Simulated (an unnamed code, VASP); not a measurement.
# Cross-check of SrCuSe2 between VASP and the unnamed code, part 2 of 2

Wanted: the spread between two codes on one cell, functional and k mesh. The cell is invented: As first built, before any earlier steps moved the atoms: it takes the BaCuS2 structure with some of its atoms replaced by other elements, volume scaled by an estimate. It may not be a known or stable phase. The cell comes out of the VASP series on this material, whose earlier steps may have relaxed, scaled or displaced it; both programs get it as it stands.

VASP 6.6.1 and the unnamed code.

So far: The starting structure; VASP: relaxation of cell and atoms, RPBE with D3(BJ).

## (3) the unnamed code: relaxation of cell and atoms, RPBE with D3(BJ)

Level of this step: the unnamed code beside VASP: Kohn-Sham DFT, plane waves, RPBE with D3(BJ) (unnamed code).

The unnamed code runs on its default PAW (the set named soft_2) files.

The same cell, functional, mesh and smearing now go to the unnamed code, which takes its cutoff from its data sets.

Input file input.yaml:

```yaml
crystal:
  lattice:
    - [-1.9041335917, 1.9041335917, 5.1555134961]
    - [1.9041335917, -1.9041335917, 5.1555134961]
    - [1.9041335917, 1.9041335917, -5.1555134961]
  atoms:
    - { symbol: Sr, position: [0.0, 0.0, 0.0] }
    - { symbol: Se, position: [0.6324738489, 0.6324738489, 0.0] }
    - { symbol: Se, position: [0.3675261511, 0.3675261511, 0.0] }
    - { symbol: Cu, position: [0.75, 0.25, 0.5] }
hamiltonian:
  xc: rpbe
  pseudopotentials: { kind: paw }
  dispersion: d3bj
kpoints:
  mp_grid: { grid: [10, 10, 10] }
scf:
  occupations: { method: gaussian, width: 0.05 }
relax:
  f_tol: 0.01
  max_steps: 60
  cell: { stress_tol: 0.05 }
output:
  forces: true
  stress: true
  write_density: true
  write_potential: true
  elf: true
  volumetric_format: npy
```

Command:

```sh
$ dft run input.yaml --threads 4 --pin off --max-ram 9216MiB --backend cpu --events-out ev --progress --plain --runs-dir out
```

Numbers of over 12 decimals in the logs are rounded to 6 here.

The log of the run:

```text
Engine: dft, aarch64-unknown-linux-gnu
Pseudopotentials: kind: paw
Pseudopotential: Sr, paw, valence charge 10, recommended cutoff 420 eV (normal), Sr.paw
Pseudopotential: Se, paw, valence charge 16, recommended cutoff 420 eV (normal), Se.paw
Pseudopotential: Cu, paw, valence charge 19, recommended cutoff 420 eV (normal), Cu.paw
Functional definition: RPBE
  parameter kappa = 0.804
  parameter beta = 0.066725
  exchange = rpbe_x(kappa = kappa, mu = beta*pi^2/3)
  correlation = pbe_c(beta = beta)
Crystal: 4 atoms, lattice volume = 74.770 Å³
Basis set: ecut = 420 eV, 1477 PW (Γ), exchange–correlation on 80×80×80 points (8 copies of the dense FFT grid, shifted against one another)
Bands: 37, of which v1, the nominal top of the filled ones, is band 31 counted from 1 (30 counted from 0)
Symmetry: 8 space group operations
Space group: I-4m2 (ITA 119), of the structure as read, at distance tolerance 4.2e-5 Å
k-points: 102 of 1000 (time reversal used)
Non-local potential: Sr, projectors of the file, l = 0: 3, l = 1: 2, l = 2: 2
Non-local potential: Se, projectors of the file, l = 0: 2, l = 1: 2, l = 2: 3, l = 3: 1
Non-local potential: Cu, projectors of the file, l = 0: 3, l = 1: 2, l = 2: 3, l = 3: 1
PAW form: soft (Blöchl's): semilocal exchange-correlation on the pseudo side does not see the compensation charge
PAW frozen core: Sr, regenerated for the run's functional, and the local potential with it (the file was generated under x = pbe(κ = 0.804, μ = 0.219515), c = pbe(β = 0.066725))
PAW frozen core: Se, regenerated for the run's functional, and the local potential with it (the file was generated under x = pbe(κ = 0.804, μ = 0.219515), c = pbe(β = 0.066725))
PAW frozen core: Cu, regenerated for the run's functional, and the local potential with it (the file was generated under x = pbe(κ = 0.804, μ = 0.219515), c = pbe(β = 0.066725))
PAW one-centre angular grid: Sr, 110 points (default); XC on 64 Gauss nodes
PAW one-centre angular grid: Se, 590 points (default); XC on 64 Gauss nodes
PAW one-centre angular grid: Cu, 590 points (default); XC on 64 Gauss nodes
Initial density: superposition of atomic densities (neutral atoms: chi_scale 0, normalization atom), corrected by the library's trained network
Initial wavefunctions: pseudopotential atomic-orbital guess
Functional: x = rpbe, c = pbe(β = 0.066725)
SCF iter   1: F=—  HF=-21143.734874 eV  |F-HF|=—  |Δ(HF+E_count)|=         —  Δρ=2.85e-3  dr2=3.04e-3  ethr=1.77e-3  ⟨swp⟩=8.0  Hψ=17444  notcnv=0  defer=6
preconditioner: auto → Kerker (q_TF=auto, 2.637 Å⁻¹)  [metal: Δε(μ)=0.034 eV  Ē_g=11.937 eV  σ=0.050 eV  W_gap=0.34  n_scr=32 (ndim 8)  ℏωp=23.9 eV  f_vac=0.007  D(μ)=2.14/eV (n_scr^D=10)]
SCF iter   2: F=—  HF=-21143.739907 eV  |F-HF|=—  |Δ(HF+E_count)|=   5.03e-3  Δρ=2.74e-3  dr2=3.96e-3  ethr=4.99e-6  ⟨swp⟩=3.0  Hψ=8588  notcnv=0  defer=25
SCF iter   3: F=—  HF=-21143.740191 eV  |F-HF|=—  |Δ(HF+E_count)|=   2.83e-4  Δρ=2.12e-3  dr2=1.65e-3  ethr=4.99e-6  ⟨swp⟩=2.0  Hψ=6906  notcnv=0  defer=25
SCF iter   4: F=—  HF=-21143.739897 eV  |F-HF|=—  |Δ(HF+E_count)|=   2.93e-4  Δρ=6.77e-4  dr2=3.21e-4  ethr=2.70e-6  ⟨swp⟩=2.0  Hψ=6738  notcnv=0  defer=25
SCF iter   5: F=—  HF=-21143.739901 eV  |F-HF|=—  |Δ(HF+E_count)|=   3.85e-6  Δρ=2.12e-4  dr2=2.73e-5  ethr=5.26e-7  ⟨swp⟩=2.0  Hψ=4297  notcnv=0  defer=25
SCF iter   6: F=—  HF=-21143.739908 eV  |F-HF|=—  |Δ(HF+E_count)|=   7.10e-6  Δρ=1.43e-4  dr2=1.00e-5  ethr=4.48e-8  ⟨swp⟩=2.0  Hψ=5166  notcnv=0  defer=25
SCF iter   7: F=—  HF=-21143.739910 eV  |F-HF|=—  |Δ(HF+E_count)|=   1.76e-6  Δρ=2.59e-5  dr2=7.80e-7  ethr=1.64e-8  ⟨swp⟩=2.1  Hψ=6082  notcnv=0  defer=25
SCF iter   8: F=—  HF=-21143.739911 eV  |F-HF|=—  |Δ(HF+E_count)|=   5.09e-7  Δρ=2.35e-5  dr2=3.84e-7  ethr=1.28e-9  ⟨swp⟩=2.0  Hψ=4651  notcnv=0  defer=25
SCF iter   9: F=—  HF=-21143.739911 eV  |F-HF|=—  |Δ(HF+E_count)|=   1.53e-7  Δρ=9.27e-6  dr2=1.20e-7  ethr=6.29e-10  ⟨swp⟩=2.0  Hψ=5054  notcnv=0  defer=25
SCF iter  10: F=-21143.739911 eV  HF=-21143.739911 eV  |F-HF|=9.54e-9  |Δ(HF+E_count)|=   1.46e-8  Δρ=2.69e-6  dr2=1.27e-8  ethr=1.64e-10  ⟨swp⟩=9.0  Hψ=24589  notcnv=0
SCF 1 converged in 10 iterations: F = -21143.739911 eV  dr2 = 1.27e-8
  greatest PAW one-centre occupation: 1.000 electrons in one spin orbital (limit 2), on the Cu atom at site 3 (counted from 0), in its partial waves of l = 0
relax step   1: F+E_penalty+E_count = -21143.73991073 eV  Δ(F+E_penalty+E_count) = +0.000e0 eV  max|allowed force component| = 1.837e-2 eV/Å  Δτ_max = 0.0000 Å  P = -0.595 GPa  Ω = 74.770 Å³  (10 SCF iters, dr2 threshold 1.00e-7 eV, accepted)
[...]
relax step   2: F+E_penalty+E_count = -21143.74055240 eV  Δ(F+E_penalty+E_count) = -6.417e-4 eV  max|allowed force component| = 6.690e-2 eV/Å  Δτ_max = 0.0028 Å  P = +0.097 GPa  Ω = 74.271 Å³  energy of the carried Pulay correction = +9.470e-5 eV  (7 SCF iters, dr2 threshold 4.00e-7 eV, accepted)
[...]
relax step   3: F+E_penalty+E_count = -21143.74082498 eV  Δ(F+E_penalty+E_count) = -2.726e-4 eV  max|allowed force component| = 1.101e-2 eV/Å  Δτ_max = 0.0034 Å  P = -0.017 GPa  Ω = 74.353 Å³  energy of the carried Pulay correction = +7.910e-5 eV  (5 SCF iters, dr2 threshold 2.80e-7 eV, accepted)
[...]
relax step   4: F+E_penalty+E_count = -21143.74085232 eV  Δ(F+E_penalty+E_count) = -2.733e-5 eV  max|allowed force component| = 3.899e-4 eV/Å  Δτ_max = 0.0009 Å  P = -0.004 GPa  Ω = 74.341 Å³  energy of the carried Pulay correction = +8.135e-5 eV  (6 SCF iters, dr2 threshold 8.71e-9 eV, accepted)
[...]
relax step   5: F+E_penalty+E_count = -21143.74076895 eV  Δ(F+E_penalty+E_count) = +8.337e-5 eV  max|allowed force component| = 3.886e-4 eV/Å  Δτ_max = 0.0000 Å  P = -0.002 GPa  Ω = 74.341 Å³  stress off target by 3.82e-2 GPa  SCF on the basis re-selected at this cell (its energy is not comparable with the rows above)  (7 SCF iters)
basis re-selected at this cell: Δ(F+E_penalty+E_count) = +8.337e-5 eV, ΔP = +0.001 GPa vs the last step (what re-selecting the basis moved, of the pressure what is left beyond the Pulay correction that the steps carried, after the strain that the cell walked since its last selection, with what the two solves' SCF thresholds leave and, on support functions, any second-order correction that the steps lacked; it is no m [...]
SCF converged after 7 iterations
Free energy (F): -21143.740769 eV
Harris-Foulkes:  -21143.740769 eV  (|F-HF|=3.64e-12)
Internal energy: -21143.738026 eV  (E = F + TS)
E sigma→0 (E₀):  -21143.739397 eV
Entropy (-TS):   -0.002743 eV (-0.686 meV/atom)
Fermi energy:    13.099087 eV
--- Per-component energies (eV) ---
  E_band       = -1101.590465
  E_kinetic    = 797.861498
  E_local      = -10540.658970  (includes V_loc(G=0)·N_el)
  E_nonlocal   = -603.837722
  E_hartree    = 4888.167366
  E_xc         = -479.731460
  E_vxc        = -484.288617  (∫ρ·V_xc dr)
  E_paw        = -8201.450219  (= ΣΔE_a)
  E_vpaw       = -47.000605  (= ΣTr[D̂ρ^β])
  E_aug_tail   = -0.000909  (compensation charges beyond the density's cutoff)
  E_ewald      = -6993.509411
  E_disp       = -9.919860  (pairwise vdW)
  E_core_change = -0.658339  (= ΣΔE_core)
  E_smearing   = -0.002743  (= −TS)
  E_closure    = 0.000000  (closes the sum)
  Σ components = -21143.740769   (vs F -21143.740769, Δ=0.00e0)
--- Forces (eV/Å), atoms counted from 1 ---
  atom   1  Sr     0.00000000     0.00000000     0.00000000
  atom   2  Se     0.00000000     0.00000000    -0.00038860
  atom   3  Se    -0.00000000     0.00000000     0.00038860
  atom   4  Cu     0.00000000     0.00000000     0.00000000
  max |Σ_I F_I| component: 6.94e-17 eV/Å
--- Stress (GPa, compression-positive) ---
        0.015345       0.000000      -0.000000
        0.000000       0.015345       0.000000
       -0.000000       0.000000      -0.038154
  P = ⅓ Tr σ = -0.0025 GPa (-0.025 kbar)
--- Band table (eV; the first three rows and the last of 102) ---
  k-point 0: bands = [... 27 lower, 10.5294, 12.6174, 12.6174, 13.8515, 14.9145, 16.3543, 17.8913, 18.3363, ... 2 higher]
  k-point 1: bands = [... 27 lower, 10.5663, 12.0441, 12.0593, 14.7053, 14.8078, 16.9228, 18.4447, 18.5454, ... 2 higher]
  k-point 2: bands = [... 27 lower, 10.5034, 11.4103, 11.4178, 14.4931, 16.3528, 16.9850, 17.7203, 18.8975, ... 2 higher]
  k-point 101: bands = [... 27 lower, 11.4659, 11.4871, 13.2303, 13.2303, 14.1123, 15.1221, 18.3506, 18.6171, ... 2 higher]
--- Relaxed structure (4 steps of the walk, 4 accepted, 1 SCFs on fresh bases) ---
  F+E_penalty+E_count = -21143.74076895 eV   max|allowed force component| = 3.886e-4 eV/Å   (the final SCF, on the basis selected at the relaxed cell)
  cell:  # Å, volume = 74.3414 Å³
    - [-1.901585, 1.901585, 5.139716]
    - [1.901585, -1.901585, 5.139716]
    - [1.901585, 1.901585, -5.139716]
  atoms:
    - { symbol: Sr, position: [0, 0, 0] }
    - { symbol: Se, position: [0.632625, 0.632625, 0] }
    - { symbol: Se, position: [0.367375, 0.367375, 0] }
    - { symbol: Cu, position: [0.75, 0.25, 0.5] }
```

Run time: 47 s. Hardware: 4 threads of Arm Neoverse V2, shared host; peak memory 0.56 GiB.

## (4) Differences

Known differences besides the PAW data sets themselves: both relaxations stop at a tolerance, which leaves soft axes loose, and VASP keeps its plane-wave basis; the data sets hold 61 valence electrons in the unnamed code (default PAW (the set named soft_2) files) and 33 in VASP; the cutoff is 420 eV in the unnamed code and 400 eV in VASP; the unnamed code makes its cores anew for this functional, VASP keeps those of its PBE data sets; VASP leaves aspherical gradient terms in its spheres out (LASPH is not set), the unnamed code keeps them; the unnamed code adds a Pulay correction to the stress that steers its cell, VASP none. Total energies have different zeros and are not compared.

Both answers:

| quantity | unnamed code | VASP | difference |
| --- | --- | --- | --- |
| volume (Å³) | 74.34 | 74.56 | -0.30 % |
| edge a after relaxation, in the typed setting (Å) | 5.801 | 5.798 | +0.05 % |

The walks stopped with 0.00 GPa left in the unnamed code and 0.07 GPa in VASP; each walk ends within a tolerance, so the volume difference is uncertain by about these residues over the bulk modulus, most in soft cells.

## (5) Summary of results

```
difference in volume (relaxation of cell and atoms, RPBE with D3(BJ)) : -0.30 %
```

The difference in volume is -0.30 % (relaxation of cell and atoms, RPBE with D3(BJ)), within the 1.2 % picked in this series as the mark of a large difference, as far as the stopping tolerances let one tell. Differences of this kind measure data sets and numerical settings, not the functional's error against experiment.

[Lines on the potential files, build, host, timing and source positions are cut from VASP's logs without a mark.]

[Logs are printed without paths, hosts, clocks, repeated set-up lines and the standing remarks that a program may print on its own settings, such as how far it seeks lower states.]

[Hosts, paths, dates, database ids (printed as entryN), source tags and the programs' standing remarks are cut or masked in the printed files.]
